# Calculating the Mg 2p photoemission shift between MgB2 and magnesium metal

## The experiment

MgB2 is a metallic superconductor built of boron sheets with magnesium layers between them. How far its Mg 2p level moves from that of magnesium metal reflects two things at once: the charge and potential at the magnesium site, and how well the conduction electrons screen a core hole there. The experiment is reported in "X-ray Photoemission Study of MgB2" (2001, arXiv:cond-mat/0103215). A c-axis oriented film on R-plane sapphire was etched in HCl/ethanol and studied at room temperature by X-ray photoemission with monochromatic Al K-alpha light. Binding energies are counted from the Fermi level. The quantity compared here is the value for the compound minus the value for elemental magnesium, both taken from the same paper.

## Plan of the calculations

I start with final-state total energies in PBEsol, because they include the screening of the hole; initial-state orbital energies omit it, and it can differ between two metals. From such a level I expect errors of 0.1 to 0.3 eV in a shift.

Both crystals keep their database cells (COD 1000026 and 9012001). The model is a static bulk without surface, etching residues or line shape. For what isn't computed I allow ±0.1 eV for interaction between repeated holes and ±0.1 eV for surface and temperature together.

My aim is 0.3 eV, enough to separate clearly different chemical states but not subtle ones. With roughly 0.1 eV uncertainty per measured peak, my assumption, it can be tested; a result within 0.1 eV of the limit will be called undecided. Mesh and functional are checked first, and the comparison waits until an estimate is fixed.

## Calculations

**Screened hole on two meshes.** The shift is a small difference between large total energies, and in a metal those depend on how finely the states around the Fermi level are sampled. The electrons that screen the hole come from just these states. I therefore run the PBEsol final state twice, with 7×7×5 and 10×10×7 points for the compound, and leave functional, cutoff, smearing and cell size alone.

Much of the sampling error should drop out between the cells with and without the hole, so I expect the two shifts to agree within 0.1 eV. If they do, the coarser mesh can serve for testing other approximations; if not, sampling has to be dealt with before anything else.

- Final state, total energies with and without the hole: final state, PBEsol, 18 atoms. VASP; DFT, plane waves, PAW with frozen cores, scalar-relativistic; cutoff 520 eV; k mesh of the compound 7×7×5; occupations Methfessel-Paxton 0.1 eV; atoms in the compound's cell 18; atoms in the element's cell 16; distance between holes 5.34 Å in the compound, 6.42 Å in the element. 3.9 min of wall time, 14 min of CPU time on 4 threads of several kinds of CPU, shared host, 0.49 GiB.
- Final state, total energies with and without the hole: final state, PBEsol, dense mesh, 18 atoms. VASP; cutoff 520 eV; k mesh of the compound 10×10×7; occupations Methfessel-Paxton 0.1 eV; atoms in the compound's cell 18; atoms in the element's cell 16; distance between holes 5.34 Å in the compound, 6.42 Å in the element. 8.3 min of wall time, 32 min of CPU time on 4 threads of several kinds of CPU, shared host, 0.6 GiB.

| run | Mg 2p shift (eV) | CPU time |
| --- | --- | --- |
| final state, PBEsol, 18 atoms | −0.26 | 14 min |
| final state, PBEsol, dense mesh, 18 atoms | −0.36 | 32 min |

How the values are read. Energy to move a core electron to the Fermi level, compound less element.

Both runs put the Mg 2p level of MgB2 closer to the Fermi level than that of magnesium metal, so the hole costs less energy in the compound. The size is less settled than the sign: the denser mesh moves the shift from −0.26 to −0.36 eV. That change of 0.10 eV lies right at the limit I had set, so the coarser mesh isn't good enough for the final number. It can still serve for comparing functionals, provided that both use the same mesh. Two meshes can't show whether the shift has levelled off or would swing back, so I base the estimate on the denser one and keep 0.1 eV as its sampling uncertainty.

**A different exchange-correlation functional.** The other check in my plan concerns the functional, which shapes both the charge around magnesium and its response to the hole. r2SCAN also uses the kinetic-energy density, so it is a more independent test than another gradient functional. I keep the 7×7×5 mesh and compare with the PBEsol run on that mesh.

Final state, total energies with and without the hole: final state, r2SCAN, 18 atoms. VASP; cutoff 520 eV; k mesh of the compound 7×7×5; occupations Methfessel-Paxton 0.1 eV; atoms in the compound's cell 18; atoms in the element's cell 16; distance between holes 5.34 Å in the compound, 6.42 Å in the element. 16 min of wall time, 60 min of CPU time on 4 threads of several kinds of CPU, shared host, 0.53 GiB.

| run | Mg 2p shift (eV) | CPU time |
| --- | --- | --- |
| final state, r2SCAN, 18 atoms | −0.14 | 60 min |

On the same mesh, r2SCAN gives −0.14 eV where PBEsol gave −0.26 eV. Both put the level in MgB2 nearer to the Fermi level, but the choice of functional changes the shift by 0.12 eV, about as much as the denser mesh did and in the opposite direction. The gap to the dense-mesh PBEsol value is larger, but it mixes the two effects and says nothing clean about the functional. One pair of functionals can't tell which is nearer the truth either. What it does show is that a second decimal in this shift has little meaning, even though each run prints one. r2SCAN also took about four times the CPU time of PBEsol.

**Shifts before the hole forms.** Does the functional act on the undisturbed crystals or on the screening? Core orbital energies without a hole, in PBEsol and r2SCAN on the same mesh, separate the two. Conduction electrons screen the hole in both metals, so I expect each initial-state shift to lie within 0.5 eV of its final-state partner.

- Initial state, core orbital energies without a hole: initial state, PBEsol, 18 atoms. VASP; cutoff 520 eV; k mesh of the compound 7×7×5; occupations Methfessel-Paxton 0.1 eV; atoms in the compound's cell 18; atoms in the element's cell 16. 1.9 min of wall time, 6.9 min of CPU time on 4 threads of several kinds of CPU, shared host, 0.45 GiB.
- Initial state, core orbital energies without a hole: initial state, r2SCAN, 18 atoms. VASP; cutoff 520 eV; k mesh of the compound 7×7×5; occupations Methfessel-Paxton 0.1 eV; atoms in the compound's cell 18; atoms in the element's cell 16. 8.7 min of wall time, 32 min of CPU time on 4 threads of several kinds of CPU, shared host, 0.49 GiB.

| run | Mg 2p shift (eV) | CPU time |
| --- | --- | --- |
| initial state, PBEsol, 18 atoms | −0.96 | 6.9 min |
| initial state, r2SCAN, 18 atoms | −0.85 | 32 min |

How the values are read. Fermi level less core orbital energy of the ground state, compound less element.

My expectation failed: with either functional the initial-state shift lies about 0.7 eV from its final-state partner, not within 0.5 eV. Without a hole PBEsol gives −0.96 eV, with it −0.26 eV on the same mesh. Relaxation around the hole therefore lowers the binding energy more in magnesium metal than in MgB2, and so cancels most of the initial-state shift.

The question about the functional has a clear answer. r2SCAN differs from PBEsol by 0.11 eV before the hole forms and by 0.12 eV after, so nearly all of the difference comes from the undisturbed crystals. The two functionals agree closely on the relaxation, though they share the same cells and the same treatment of the hole.

**Half a hole as cross-check.** So large a relaxation term deserves a second route. With half an electron removed, the core orbital energy already contains most of the relaxation, and no total energies need to be subtracted. If the energy varies smoothly with the hole's charge, PBEsol on the same mesh should come within 0.15 eV of its final-state shift.

Transition state, half a core electron removed: transition state, PBEsol, 18 atoms. VASP; cutoff 520 eV; k mesh of the compound 7×7×5; occupations Methfessel-Paxton 0.1 eV; atoms in the compound's cell 18; atoms in the element's cell 16; distance between holes 5.34 Å in the compound, 6.42 Å in the element. 2 min of wall time, 7.7 min of CPU time on 4 threads of several kinds of CPU, shared host, 0.48 GiB.

| run | Mg 2p shift (eV) | CPU time |
| --- | --- | --- |
| transition state, PBEsol, 18 atoms | −0.25 | 7.7 min |

How the values are read. Fermi level less core orbital energy at half occupation, compound less element.

Also read from the output: absolute Mg 2p level in the compound by this scheme 52.63 eV.

Half a hole gives −0.25 eV, only 0.01 eV from the full final state on the same mesh and well within the 0.15 eV I had allowed. The core level thus moves almost linearly as the hole is filled, or its curvature is nearly the same in both metals and drops out of the shift. Either way, the large relaxation term isn't an artefact of subtracting total energies. The check is blind to whatever the two schemes share: functional, potentials, cell size and mesh. The absolute level of 52.63 eV carries no weight here, because with frozen cores only the difference between compound and element is meaningful.

**Trend or scatter with the mesh.** Sampling is now the largest doubt that I can still probe. A sparser mesh can't improve the value, but a third point shows whether the shift drifts one way or scatters, which decides where I centre the estimate. With so few points near the Fermi level, I expect it to miss the dense-mesh value by over 0.1 eV.

Final state, total energies with and without the hole: final state, PBEsol, sparse mesh, 18 atoms. VASP; cutoff 520 eV; k mesh of the compound 4×4×3; occupations Methfessel-Paxton 0.1 eV; atoms in the compound's cell 18; atoms in the element's cell 16; distance between holes 5.34 Å in the compound, 6.42 Å in the element. 1.8 min of wall time, 5.8 min of CPU time on 4 threads of Intel Xeon Platinum 8488C (Sapphire Rapids), shared host, 0.44 GiB.

| run | Mg 2p shift (eV) | CPU time |
| --- | --- | --- |
| final state, PBEsol, sparse mesh, 18 atoms | −0.18 | 5.8 min |

final state, PBEsol, sparse mesh, 18 atoms is read like final state, PBEsol, 18 atoms.

The sparse mesh gives −0.18 eV, half the dense-mesh value, so it misses by more than 0.1 eV as I expected. More telling is the order of the three points: the shift grows more negative with each refinement, and the second step, 0.10 eV, is no smaller than the first, 0.08 eV. That looks like a drift rather than scatter, and it hasn't levelled off. The dense-mesh −0.36 eV is therefore the best-sampled value but not a converged one, and any remaining sampling error more probably makes the true PBEsol shift larger in size than smaller. I end the runs here with that question open: only denser meshes could show where the drift ends, so the estimate has to allow for it.

## Prediction

I start from the dense-mesh PBEsol final state, −0.36 eV. The shift was still growing more negative with the mesh, so I add half of the last step, −0.05 eV: −0.36 − 0.05 = −0.41 eV.

The error bar combines four parts: 0.10 eV for sampling, 0.12 eV for the functional (PBEsol against r2SCAN on one mesh), 0.1 eV for interaction between repeated holes, and 0.1 eV for surface and temperature. The last two are the plan's allowances and leave the centre alone. Added as independent errors, √(0.10² + 0.12² + 0.1² + 0.1²) ≈ 0.2 eV. r2SCAN would pull the value towards zero, but one pair of functionals gives me no ground for moving the centre.

**Mg 2p shift: −0.4 ± 0.2 eV**

## The measurement

| quantity | measured | unit | conditions | method |
| --- | --- | --- | --- | --- |
| Mg 2p shift | −0.45 | eV | room temperature | XPS, monochromatic Al K-alpha |

## Comparison with experiment

| run | Mg 2p shift (eV) | CPU time |
| --- | --- | --- |
| measured | −0.45 |  |
| final state, PBEsol, 18 atoms | −0.26, +0.19 | 14 min |
| final state, PBEsol, dense mesh, 18 atoms | −0.36, +0.09 | 32 min |
| final state, r2SCAN, 18 atoms | −0.14, +0.31 | 60 min |
| initial state, PBEsol, 18 atoms | −0.96, −0.51 | 6.9 min |
| initial state, r2SCAN, 18 atoms | −0.85, −0.40 | 32 min |
| transition state, PBEsol, 18 atoms | −0.25, +0.20 | 7.7 min |
| final state, PBEsol, sparse mesh, 18 atoms | −0.18, +0.27 | 5.8 min |

Each computed value is followed by computed − measured, taken from the stored values. The hosts were shared, so times are rough.

## Verdict

The computed shift can be used to say that Mg 2p in MgB2 is bound a few tenths of an eV less than in magnesium metal, but not to resolve differences of 0.1 eV.

I adopt the PBEsol final state on the dense mesh: −0.36 eV against a measured −0.45 eV. The difference of 0.09 eV meets my aim of 0.3 eV and stays clear of the undecided zone. The run took 32 minutes of CPU time, or about 52 with the two coarser meshes that test it. My estimate of −0.4 ± 0.2 eV also holds, and would do so without the allowances for repeated holes, surface and temperature.

The agreement is looser than it looks. The shift was still drifting with the mesh, towards the measured value and perhaps past it. r2SCAN misses by 0.31 eV on the middle mesh, which my rule leaves undecided; a denser mesh might bring it closer, but I haven't tested that.

Screening matters most: without the hole, PBEsol overshoots by 0.51 eV. Reading the shift directly as charge on magnesium would therefore mislead.

The remaining 0.09 eV could come from sampling, the unequal distances between holes or surface shifts; the one change of functional that I tested moves the shift away from the measured value. The reference has its own weakness, since the peak had to be separated from an overlapping oxidized Mg signal on an etched film. Denser meshes and then larger cells would be the next steps.
